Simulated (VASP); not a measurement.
# Ti3Sn in VASP: further runs

The runs below take Ti3Sn through single point, with PBEsol.

Program: VASP 6.6.1. These are calculated values, not measurements. Logs are shortened: lines on timing, memory, paths and dates and some standing lists are left out, and cuts for length are marked.

### Step 1. The cell of the first run

It takes space group Pm-3m (No. 221, cubic). The conventional cell has a = 4.157 Å, b = 4.157 Å, c = 4.157 Å, α = 90.00°, β = 90.00°, γ = 90.00°. Ti (site symmetry 4/mmm) has 8 Ti at 2.94 Å and 4 Sn at 2.94 Å within 3.9 Å. Within 3.9 Å of Sn (site symmetry m-3m) lie 12 Ti at 2.94 Å.

### Step 2. Single point, PBEsol

INCAR reads:

```
ALGO     = Normal         # electronic algorithm
EDIFF    = 1E-6           # SCF threshold, eV
ENCUT    = 520            # plane-wave cutoff, eV
GGA      = PS             # functional
ISIF     = 2              # what is computed and relaxed
ISMEAR   = -1             # smearing method
LASPH    = T              # aspherical terms in the spheres
LCHARG   = F              # write CHGCAR
LREAL    = F              # projectors in reciprocal space
LWAVE    = F              # write WAVECAR
NBANDS   = 33             # bands
NELM     = 100            # most SCF steps
PREC     = Accurate       # precision mode
SIGMA    = 0.15           # smearing width, eV
```

KPOINTS reads:

```
k-points
0
Gamma
  8 8 8
```

POSCAR reads:

```
Ti3Sn
1.0
    4.1569290000      0.0000000000      0.0000000000
    0.0000000000      4.1569290000      0.0000000000
    0.0000000000      0.0000000000      4.1569290000
Ti Sn
3 1
Direct
    0.5000000000      0.5000000000      0.0000000000
    0.5000000000      0.0000000000      0.5000000000
    0.0000000000      0.5000000000      0.5000000000
    0.0000000000      0.0000000000      0.0000000000
```

Potentials or basis: VASP PAW PBE potentials, release 64 (Ti_sv, Sn_d).

Started as:

```bash
$ cat potpaw_PBE.64/Ti_sv/POTCAR potpaw_PBE.64/Sn_d/POTCAR > POTCAR
$ mpirun -np 1 vasp_std > vasp.out
```

OUTCAR:

```text
EDIFF = 1E-6
   ENCUT = 520
   GGA = PS
   ISIF = 2
   ISMEAR = -1
   LASPH = T
   LREAL = F
   NELM = 100
   PREC = Accurate

 ion  position               nearest neighbor table
   1  0.500  0.500  0.000-   4 2.94   4 2.94   4 2.94   4 2.94
   2  0.500  0.000  0.500-   4 2.94   4 2.94   4 2.94   4 2.94
   3  0.000  0.500  0.500-   4 2.94   4 2.94   4 2.94   4 2.94
   4  0.000  0.000  0.000-   1 2.94   2 2.94   3 2.94   2 2.94   3 2.94   1 2.94   3 2.94   3 2.94
                             1 2.94   2 2.94   2 2.94   1 2.94

  LATTYP: Found a simple cubic cell.
 ALAT       =     4.1569290000

  Lattice vectors:

 A1 = (   4.1569290000,   0.0000000000,   0.0000000000)
 A2 = (   0.0000000000,   4.1569290000,   0.0000000000)
 A3 = (   0.0000000000,   0.0000000000,   4.1569290000)

Analysis of symmetry for initial positions (statically):
=====================================================================
 Subroutine PRICEL returns:
 Original cell was already a primitive cell.

 Routine SETGRP: Setting up the symmetry group for a
 simple cubic supercell.

 Subroutine GETGRP returns: Found 48 space group operations
 (whereof 48 operations were pure point group operations)
 out of a pool of 48 trial point group operations.

The static configuration has the point symmetry O_h .

Analysis of symmetry for dynamics (positions and initial velocities):
=====================================================================
 Subroutine PRICEL returns:
 Original cell was already a primitive cell.

 Routine SETGRP: Setting up the symmetry group for a
 simple cubic supercell.

 Subroutine GETGRP returns: Found 48 space group operations
 (whereof 48 operations were pure point group operations)
 out of a pool of 48 trial point group operations.

The dynamic configuration has the point symmetry O_h .

 Subroutine INISYM returns: Found 48 space group operations
 (whereof 48 operations are pure point group operations),
 and found     1 'primitive' translations

----------------------------------------------------------------------------------------

                                     Primitive cell

  volume of cell :      71.8320

  direct lattice vectors                    reciprocal lattice vectors
     4.156929000  0.000000000  0.000000000     0.240562203  0.000000000  0.000000000
     0.000000000  4.156929000  0.000000000     0.000000000  0.240562203  0.000000000
     0.000000000  0.000000000  4.156929000     0.000000000  0.000000000  0.240562203

  length of vectors
     4.156929000  4.156929000  4.156929000     0.240562203  0.240562203  0.240562203

  position of ions in fractional coordinates (direct lattice)
     0.500000000  0.500000000  0.000000000
     0.500000000  0.000000000  0.500000000
     0.000000000  0.500000000  0.500000000
     0.000000000  0.000000000  0.000000000

  ion indices of the primitive-cell ions
   primitive index   ion index
                 1           1
                 2           2
                 3           3
                 4           4

----------------------------------------------------------------------------------------

 KPOINTS: k-points

Automatic generation of k-mesh.
 Grid dimensions read from file:
 generate k-points for:    8    8    8

 Generating k-lattice:

  Cartesian coordinates                     Fractional coordinates (reciprocal lattice)
     0.030070275  0.000000000  0.000000000     0.125000000  0.000000000  0.000000000
     0.000000000  0.030070275  0.000000000     0.000000000  0.125000000  0.000000000
     0.000000000  0.000000000  0.030070275     0.000000000  0.000000000  0.125000000

  Length of vectors
     0.030070275  0.030070275  0.030070275

  Shift w.r.t. Gamma in fractional coordinates (k-lattice)
     0.000000000  0.000000000  0.000000000

 Subroutine IBZKPT returns following result:
 ===========================================

 Found     35 irreducible k-points:

 Following reciprocal coordinates:
            Coordinates               Weight
  0.000000  0.000000  0.000000      1.000000
  0.125000  0.000000  0.000000      6.000000
  0.250000  0.000000  0.000000      6.000000
  0.375000  0.000000  0.000000      6.000000
  0.500000  0.000000  0.000000      3.000000
  0.125000  0.125000  0.000000     12.000000
[... 16 lines left out ...]
  0.375000  0.375000  0.125000     24.000000
  0.500000  0.375000  0.125000     24.000000
 [... further k-points ...]
   k-points           NKPTS =     35   k-points in BZ     NKDIM =     35   number of bands    NBANDS=     33
   number of dos      NEDOS =    301   number of ions     NIONS =      4
   total plane-waves  NPLWV =  32768
   dimension x,y,z NGX =    32 NGY =   32 NGZ =   32
   dimension x,y,z NGXF=    64 NGYF=   64 NGZF=   64
   ions per type =               3   1
   NGX,Y,Z   is equivalent  to a cutoff of  12.80, 12.80, 12.80 a.u.
   NGXF,Y,Z  is equivalent  to a cutoff of  25.60, 25.60, 25.60 a.u.
 SYSTEM =  unknown system
   PREC   = accura    normal or accurate (medium, high low for compatibility)
   ISTART =      0    job   : 0-new  1-cont  2-samecut
   ICHARG =      2    charge: 1-file 2-atom 10-const
   ISPIN  =      1    spin polarized calculation?
   LNONCOLLINEAR =      F non collinear calculations
   LSORBIT =      F    spin-orbit coupling
   LASPH  =      T    aspherical Exc in radial PAW
   ENCUT  =  520.0 eV  38.22 Ry    6.18 a.u.   7.73  7.73  7.73*2*pi/ulx,y,z
   NELM   =    100;   NELMIN=  2; NELMDL= -5     # of ELM steps
   EDIFF  = 0.1E-05   stopping-criterion for ELM
   LREAL  =      F    real-space projection
   EDIFFG = 0.1E-04   stopping-criterion for IOM
   NSW    =      0    number of steps for IOM
   IBRION =     -1    ionic relax: 0-MD 1-quasi-New 2-CG
   NFREE  =      0    steps in history (QN), initial steepest desc. (CG)
   ISIF   =      2    stress and relaxation
   ISYM   =      2    0-nonsym 1-usesym 2-fastsym
   POTIM  = 0.5000    time-step for ionic-motion
   TEBEG  =    0.0;   TEEND  =   0.0 temperature during run
   PSTRESS=    0.0 pullay stress
   NELECT =      50.0000    total number of electrons
   NUPDOWN=      -1.0000    fix difference up-down
   EMIN   =  10.00;   EMAX   =-10.00  energy-range for DOS
   EFERMI =   0.00;   METHOD = LEGACY
   ISMEAR =    -1;   SIGMA  =   0.15  broadening in eV -4-tet -1-fermi 0-gaus
   EFERMI_NEDOS =   21; number of points for ismear=-14 and -15
   IALGO  =     38    algorithm
   IMIX   =      4    mixing-type and parameters
     AMIX     =   0.40;   BMIX     =  1.00
     AMIX_MAG =   1.60;   BMIX_MAG =  1.00
  volume/ion in A,a.u.               =      17.96       121.19
  Fermi-wavevector in a.u.,A,eV,Ry     =   1.450860  2.741728 28.640199  2.104995
  Thomas-Fermi vector in A             =   2.568424
   LORBIT       =      0    0 simple, 1 ext, 2 COOP (PROOUT), +10 PAW based schemes
   GGA     = PS    functional components
   LHFCALC =     F    Hartree Fock is set to
   AEXX    =    0.0000 exact exchange contribution
   IVDW    =     0    specifies the selected vdW correction
   LEPSILON=     F    determine dielectric tensor
   LRPA    =     F    only Hartree local field effects (RPA)
 non-spin polarized calculation
  energy-cutoff  :      520.00
  volume of cell :       71.83
 maximum number of plane-waves:      1956
 NGX is ok and might be reduce to    32
   NGX = 15   NGY = 15   NGZ = 15

 number of electron      49.9999975 magnetization

 Free energy of the ion-electron system (eV)
  ---------------------------------------------------
  ext. energy  EPLUGINS =         0.00000000
  ---------------------------------------------------
  free energy    TOTEN  =       -30.70779845 eV

  energy without entropy =      -30.27324486  energy(sigma->0) =      -30.49052165

 E-fermi :   9.2326     XC(G=0): -11.7557

 val. band max:        9.2122829246   @ k =   0.2500   0.0000   0.0000
 cond. band min:       9.2363559465   @ k =   0.3750   0.2500   0.0000
 fundamental gap:      0.0240730219
 Fermi energy:         9.2326146335

 k-point     1 :       0.0000    0.0000    0.0000
  band No.  band energies     occupation
      1     -47.3084      2.00000
      2     -47.1990      2.00000
      3     -47.1990      2.00000
      4     -23.8284      2.00000
      5     -23.8284      2.00000
      6     -23.8284      2.00000
[... 25 lines left out ...]
     32      12.0028      0.00000
     33      12.4480      0.00000

 k-point     2 :       0.1250    0.0000    0.0000
  band No.  band energies     occupation
      1     -47.3047      2.00000
      2     -47.2027      2.00000
      3     -47.1990      2.00000
      4     -23.8200      2.00000
      5     -23.8200      2.00000
      6     -23.8174      2.00000
[... 25 lines left out ...]
     32      11.9950      0.00000
     33      12.3184      0.00000

 k-point     3 :       0.2500    0.0000    0.0000
  band No.  band energies     occupation
      1     -47.2944      2.00000
      2     -47.2129      2.00000
      3     -47.1988      2.00000
      4     -23.7973      2.00000
      5     -23.7973      2.00000
      6     -23.7876      2.00000
[... 25 lines left out ...]
     32      11.8209      0.00000
     33      12.0929      0.00000

 k-point     4 :       0.3750    0.0000    0.0000
  band No.  band energies     occupation
      1     -47.2804      2.00000
      2     -47.2268      2.00000
      3     -47.1987      2.00000
      4     -23.7683      2.00000
      5     -23.7683      2.00000
      6     -23.7503      2.00000
[... 673 lines left out ...]
     32      11.4508      0.00000
     33      11.4563      0.00000

 k-point    23 :       0.3750    0.3750    0.1250
  band No.  band energies     occupation
      1     -47.2561      2.00000
      2     -47.2297      2.00000
      3     -47.2192      2.00000
      4     -23.8508      2.00000
      5     -23.7754      2.00000
      6     -23.7513      2.00000
[... 25 lines left out ...]
     32      11.1853      0.00000
     33      11.4296      0.00000

 k-point    24 :       0.5000    0.3750    0.1250
  band No.  band energies     occupation
      1     -47.2479      2.00000
      2     -47.2350      2.00000
      3     -47.2221      2.00000
      4     -23.8597      2.00000
      5     -23.7673      2.00000
      6     -23.7559      2.00000
[... 25 lines left out ...]
     32      11.2059      0.00000
     33      11.3062      0.00000

 [... further k-points ...]

------------------------ aborting loop because EDIFF is reached ----------------------------------------

  FORCE on cell =-STRESS in cart. coord.  units (eV):
  Direction    XX          YY          ZZ          XY          YZ          ZX
  --------------------------------------------------------------------------------------
  -------------------------------------------------------------------------------------
  Total       -1.4973065     -1.4973065     -1.4973065     -0.0000000     -0.0000000      0.0000000
  in kB      -33.3966929    -33.3966929    -33.3966929     -0.0000000     -0.0000000      0.0000000
  external PRESSURE =     -33.3966929 kB  Pullay stress =       0.0000000 kB

 VOLUME and BASIS-vectors are now :
 -----------------------------------------------------------------------------
  energy-cutoff  :      520.00
  volume of cell :       71.83
      direct lattice vectors                 reciprocal lattice vectors
     4.156929000  0.000000000  0.000000000     0.240562203  0.000000000  0.000000000
     0.000000000  4.156929000  0.000000000     0.000000000  0.240562203  0.000000000
     0.000000000  0.000000000  4.156929000     0.000000000  0.000000000  0.240562203

 POSITION                                       TOTAL-FORCE (eV/Angst)
 -----------------------------------------------------------------------------------
      2.07846      2.07846      0.00000         0.000000      0.000000      0.000000
      2.07846      0.00000      2.07846         0.000000      0.000000      0.000000
      0.00000      2.07846      2.07846         0.000000      0.000000      0.000000
      0.00000      0.00000      0.00000         0.000000      0.000000      0.000000
 -----------------------------------------------------------------------------------
    total drift:                                0.000000     -0.000000     -0.000000

  FREE ENERGIE OF THE ION-ELECTRON SYSTEM (eV)
  ---------------------------------------------------
  free  energy   TOTEN  =       -30.7077984492 eV

  energy  without entropy=      -30.2732448575  energy(sigma->0) =      -30.49052165
```

Wall time 74 s (1 thread of Intel Xeon 8259CL, shared host); peak memory 0.21 GiB.

Results:

| Item | Value |
| --- | --- |
| Free energy | -30.7078 eV |
| Pressure | -3.3 GPa |
| Band gap on the k mesh | zero (bands 25 and 26 overlap by 0.90 eV) |

Caveat: the cell stands under tension; the PAW data sets were made with another functional, which shifts forces and pressure a little; spin-orbit coupling is left out, which moves the levels of the heavy elements.

(Continued in part 2 of 2.)
